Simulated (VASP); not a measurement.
# LaPt5 (P6/mmm) in VASP: electric field gradients with PBEsol

Aim: the electric field gradients of LaPt5 with PBEsol.

The COD entry that gives the cell may itself be a prediction, so a difference from it is no test against experiment.

Everything below comes from runs of VASP 6.6.1. Logs are shortened: lines on timing, memory, paths and dates and some standing lists are left out, and cuts for length are marked.

### 1 Starting point

It takes space group P6/mmm (No. 191, hexagonal). The conventional cell has a = 5.384 Å, b = 5.384 Å, c = 4.375 Å, α = 90.00°, β = 90.00°, γ = 120.00°. La (site symmetry 6/mmm) has 18 Pt at 3.11 to 3.47 Å as nearest neighbours. Pt (site symmetry -6m2) has 6 Pt at 2.68 Å as nearest neighbours. Pt (site symmetry mmm) is surrounded by 8 Pt at 2.68 to 2.69 Å.

The cell comes from a database or a generator and needn't be the stable form of this composition.

### 2 Electric field gradients, PBEsol

File INCAR:

```
  PREC = Accurate
  ENCUT = 520
  EDIFF = 1E-8
  ISMEAR = -1
  SIGMA = 0.15
  LREAL = False
  LASPH = True
  NELM = 100
  ALGO = Fast
  ISIF = 2
  LWAVE = False
  LCHARG = False
  GGA = PS
  LEFG = True
  NBANDS = 40
```

File KPOINTS:

```
regular mesh
0
Gamma
  9 9 8
```

File POSCAR:

```
LaPt5
1.0
    5.3835738148      0.0000000000      0.0000000000
   -2.6917869074      4.6623116868      0.0000000000
    0.0000000000      0.0000000000      4.3747655476
La Pt
1 5
Direct
    0.0000000000      0.0000000000      0.0000000000
    0.3333333333      0.6666666667      0.0000000000
    0.6666666667      0.3333333333      0.0000000000
    0.5000000000      0.0000000000      0.5000000000
    0.5000000000      0.5000000000      0.5000000000
    0.0000000000      0.5000000000      0.5000000000
```

Potentials or basis: VASP PAW PBE potentials, release 64 (La, Pt).

Run with:

```bash
$ cat potpaw_PBE.64/La/POTCAR potpaw_PBE.64/Pt/POTCAR > POTCAR
$ mpirun -np 1 vasp_std > vasp.out
```

OUTCAR:

```text
PREC = Accurate
   ENCUT = 520
   EDIFF = 1E-8
   ISMEAR = -1
   LREAL = False
   LASPH = True
   NELM = 100
   ISIF = 2
   GGA = PS

 ion  position               nearest neighbor table
   1  0.000  0.000  0.000-   2 3.11   3 3.11   3 3.11   2 3.11   3 3.11   2 3.11   4 3.47   4 3.47
                             4 3.47   4 3.47   6 3.47   6 3.47   6 3.47   5 3.47   5 3.47   6 3.47
   2  0.333  0.667  0.000-   6 2.68   6 2.68   4 2.68   4 2.68   5 2.68   5 2.68   1 3.11   3 3.11
                             3 3.11   1 3.11   1 3.11   3 3.11
   3  0.667  0.333  0.000-   6 2.68   6 2.68   4 2.68   4 2.68   5 2.68   5 2.68   2 3.11   1 3.11
                             2 3.11   1 3.11   1 3.11   2 3.11
   4  0.500  0.000  0.500-   2 2.68   3 2.68   2 2.68   3 2.68   5 2.69   6 2.69   5 2.69   6 2.69
                             1 3.47   1 3.47   1 3.47   1 3.47
   5  0.500  0.500  0.500-   2 2.68   3 2.68   2 2.68   3 2.68   6 2.69   6 2.69   4 2.69   4 2.69
                             1 3.47   1 3.47   1 3.47   1 3.47
   6  0.000  0.500  0.500-   2 2.68   3 2.68   2 2.68   3 2.68   5 2.69   5 2.69   4 2.69   4 2.69
                             1 3.47   1 3.47   1 3.47   1 3.47

  LATTYP: Found a hexagonal cell.
 ALAT       =     5.3835738148
 C/A-ratio  =     0.8126136463

  Lattice vectors:

 A1 = (   5.3835738148,   0.0000000000,   0.0000000000)
 A2 = (  -2.6917869074,   4.6623116868,   0.0000000000)
 A3 = (   0.0000000000,   0.0000000000,   4.3747655476)

Analysis of symmetry for initial positions (statically):
=====================================================================
 Subroutine PRICEL returns:
 Original cell was already a primitive cell.

 Routine SETGRP: Setting up the symmetry group for a
 hexagonal supercell.

 Subroutine GETGRP returns: Found 24 space group operations
 (whereof 24 operations were pure point group operations)
 out of a pool of 24 trial point group operations.

The static configuration has the point symmetry D_6h.

Analysis of symmetry for dynamics (positions and initial velocities):
=====================================================================
 Subroutine PRICEL returns:
 Original cell was already a primitive cell.

 Routine SETGRP: Setting up the symmetry group for a
 hexagonal supercell.

 Subroutine GETGRP returns: Found 24 space group operations
 (whereof 24 operations were pure point group operations)
 out of a pool of 24 trial point group operations.

The dynamic configuration has the point symmetry D_6h.

 Subroutine INISYM returns: Found 24 space group operations
 (whereof 24 operations are pure point group operations),
 and found     1 'primitive' translations

----------------------------------------------------------------------------------------

                                     Primitive cell

  volume of cell :     109.8062

  direct lattice vectors                    reciprocal lattice vectors
     5.383573815  0.000000000  0.000000000     0.185750216  0.107242937  0.000000000
    -2.691786907  4.662311687  0.000000000     0.000000000  0.214485875  0.000000000
     0.000000000  0.000000000  4.374765548     0.000000000  0.000000000  0.228583678

  length of vectors
     5.383573815  5.383573815  4.374765548     0.214485875  0.214485875  0.228583678

  position of ions in fractional coordinates (direct lattice)
     0.000000000  0.000000000  0.000000000
     0.333333333  0.666666667  0.000000000
     0.666666667  0.333333333  0.000000000
     0.500000000  0.000000000  0.500000000
     0.500000000  0.500000000  0.500000000
     1.000000000  0.500000000  0.500000000

  ion indices of the primitive-cell ions
   primitive index   ion index
                 1           1
                 2           2
                 3           3
                 4           4
                 5           5
                 6           6

[... 70 lines left out ...]
   NELM   =    100;   NELMIN=  2; NELMDL= -5     # of ELM steps
   EDIFF  = 0.1E-07   stopping-criterion for ELM
   LREAL  =      F    real-space projection
   EDIFFG = 0.1E-06   stopping-criterion for IOM
   NSW    =      0    number of steps for IOM
   IBRION =     -1    ionic relax: 0-MD 1-quasi-New 2-CG
   NFREE  =      0    steps in history (QN), initial steepest desc. (CG)
   ISIF   =      2    stress and relaxation
   ISYM   =      2    0-nonsym 1-usesym 2-fastsym
   POTIM  = 0.5000    time-step for ionic-motion
   TEBEG  =    0.0;   TEEND  =   0.0 temperature during run
   PSTRESS=    0.0 pullay stress
   NELECT =      61.0000    total number of electrons
   NUPDOWN=      -1.0000    fix difference up-down
   EMIN   =  10.00;   EMAX   =-10.00  energy-range for DOS
   EFERMI =   0.00;   METHOD = LEGACY
   ISMEAR =    -1;   SIGMA  =   0.15  broadening in eV -4-tet -1-fermi 0-gaus
   EFERMI_NEDOS =   21; number of points for ismear=-14 and -15
   IALGO  =     68    algorithm
   IMIX   =      4    mixing-type and parameters
     AMIX     =   0.40;   BMIX     =  1.00
     AMIX_MAG =   1.60;   BMIX_MAG =  1.00
  volume/ion in A,a.u.               =      18.30       123.50
  Fermi-wavevector in a.u.,A,eV,Ry     =   1.345786  2.543166 24.642038  1.811139
  Thomas-Fermi vector in A             =   2.473670
   LORBIT       =      0    0 simple, 1 ext, 2 COOP (PROOUT), +10 PAW based schemes
   GGA     = PS    functional components
   LHFCALC =     F    Hartree Fock is set to
   AEXX    =    0.0000 exact exchange contribution
   IVDW    =     0    specifies the selected vdW correction
   LEPSILON=     F    determine dielectric tensor
   LRPA    =     F    only Hartree local field effects (RPA)
 non-spin polarized calculation
 RMM-DIIS sequential band-by-band and
  energy-cutoff  :      520.00
  volume of cell :      109.81
 maximum number of plane-waves:      2982
   NGX = 21   NGY = 21   NGZ = 17

 number of electron      60.9999993 magnetization

 Free energy of the ion-electron system (eV)
  ---------------------------------------------------
  ext. energy  EPLUGINS =         0.00000000
  ---------------------------------------------------
  free energy    TOTEN  =       -44.72878720 eV

  energy without entropy =      -44.44258426  energy(sigma->0) =      -44.58568573

 E-fermi :  10.0734     XC(G=0): -12.4655

 val. band max:       10.0677008405   @ k =   0.3333   0.0000   0.5000
 cond. band min:      10.0769013374   @ k =   0.3333   0.0000   0.3750
 fundamental gap:      0.0092004969
 Fermi energy:        10.0734392521

 k-point     1 :       0.0000    0.0000    0.0000
  band No.  band energies     occupation
      1     -22.0482      2.00000
      2      -5.8877      2.00000
      3      -5.8877      2.00000
      4      -5.7530      2.00000
      5       0.6426      2.00000
      6       3.2718      2.00000
[... 1021 lines left out ...]
     39      12.9739      0.00000
     40      13.1130      0.00000

 [... further k-points ...]

------------------------ aborting loop because EDIFF is reached ----------------------------------------

  FORCE on cell =-STRESS in cart. coord.  units (eV):
  Direction    XX          YY          ZZ          XY          YZ          ZX
  --------------------------------------------------------------------------------------
  -------------------------------------------------------------------------------------
  Total       -0.2321245     -0.2321245     -0.2335892      0.0000000     -0.0000000      0.0000000
  in kB       -3.3869185     -3.3869185     -3.4082899      0.0000000     -0.0000000      0.0000000
  external PRESSURE =      -3.3940423 kB  Pullay stress =       0.0000000 kB

 VOLUME and BASIS-vectors are now :
 -----------------------------------------------------------------------------
  energy-cutoff  :      520.00
  volume of cell :      109.81
      direct lattice vectors                 reciprocal lattice vectors
     5.383573815  0.000000000  0.000000000     0.185750216  0.107242937  0.000000000
    -2.691786907  4.662311687  0.000000000     0.000000000  0.214485875  0.000000000
     0.000000000  0.000000000  4.374765548     0.000000000  0.000000000  0.228583678

 POSITION                                       TOTAL-FORCE (eV/Angst)
 -----------------------------------------------------------------------------------
      0.00000      0.00000      0.00000        -0.000000      0.000000      0.000000
     -0.00000      3.10821      0.00000         0.000000      0.000000     -0.000000
      2.69179      1.55410      0.00000        -0.000000      0.000000      0.000000
      2.69179      0.00000      2.18738        -0.000000      0.000000      0.000000
      1.34589      2.33116      2.18738        -0.000000      0.000000      0.000000
     -1.34589      2.33116      2.18738        -0.000000      0.000000      0.000000
 -----------------------------------------------------------------------------------
    total drift:                               -0.000000     -0.000000     -0.000000

  FREE ENERGIE OF THE ION-ELECTRON SYSTEM (eV)
  ---------------------------------------------------
  free  energy   TOTEN  =       -44.7287871979 eV

  energy  without entropy=      -44.4425842617  energy(sigma->0) =      -44.58568573

 Electric field gradients (V/A^2)
---------------------------------------------------------------------
 ion       V_xx      V_yy      V_zz      V_xy      V_xz      V_yz
---------------------------------------------------------------------
   1     -69.350   -69.350   138.700    -0.000    -0.000    -0.000
   2     126.620   126.620  -253.240     0.000     0.000    -0.000
   3     126.620   126.620  -253.240     0.000     0.000    -0.000
   4     258.428  -256.065    -2.363     0.000     0.000    -0.000
   5    -127.442   129.805    -2.363   222.782    -0.000    -0.000
   6    -127.442   129.805    -2.363  -222.782     0.000    -0.000
---------------------------------------------------------------------

 Electric field gradients after diagonalization (V/A^2)
 (convention: |V_zz| > |V_xx| > |V_yy|)
----------------------------------------------------------------------
 ion       V_xx      V_yy      V_zz     asymmetry (V_yy - V_xx)/ V_zz
----------------------------------------------------------------------
   1     -69.350   -69.350   138.700       0.000
   2     126.620   126.619  -253.240       0.000
   3     126.620   126.619  -253.240       0.000
   4    -256.065    -2.363   258.428       0.982
   5    -256.065    -2.363   258.428       0.982
   6    -256.065    -2.363   258.428       0.982
----------------------------------------------------------------------

           NMR quadrupolar parameters

 Cq : quadrupolar parameter    Cq=e*Q*V_zz/h
 eta: asymmetry parameters     (V_yy - V_xx)/ V_zz
 Q  : nuclear electric quadrupole moment in mb (millibarn)
----------------------------------------------------------------------
 ion       Cq(MHz)       eta       Q (mb)
----------------------------------------------------------------------
   1       0.335       0.000       1.000
   2      -0.612       0.000       1.000
   3      -0.612       0.000       1.000
   4       0.625       0.982       1.000
   5       0.625       0.982       1.000
   6       0.625       0.982       1.000
----------------------------------------------------------------------
```

It took 26 min on 1 thread of Intel Xeon Platinum 8488C (Sapphire Rapids), shared host; peak memory 0.42 GiB.

Results:

- Free energy: -44.7288 eV
- Pressure: -0.3 GPa
- Band gap on the k mesh: none (metal or under the smearing width)

Electric field gradients, principal values (V/Å²):
```tsv
atom	Vxx	Vyy	Vzz
1 La	-69.350	-69.350	138.700
2 Pt	126.619	126.620	-253.240
3 Pt	126.619	126.620	-253.240
4 Pt	-2.363	-256.065	258.428
5 Pt	-2.363	-256.065	258.428
6 Pt	-2.363	-256.065	258.428
```

Caveat: the PAW data sets were made with another functional, which shifts forces and pressure a little. Spin-orbit coupling is left out, which matters for the levels of La, Pt.
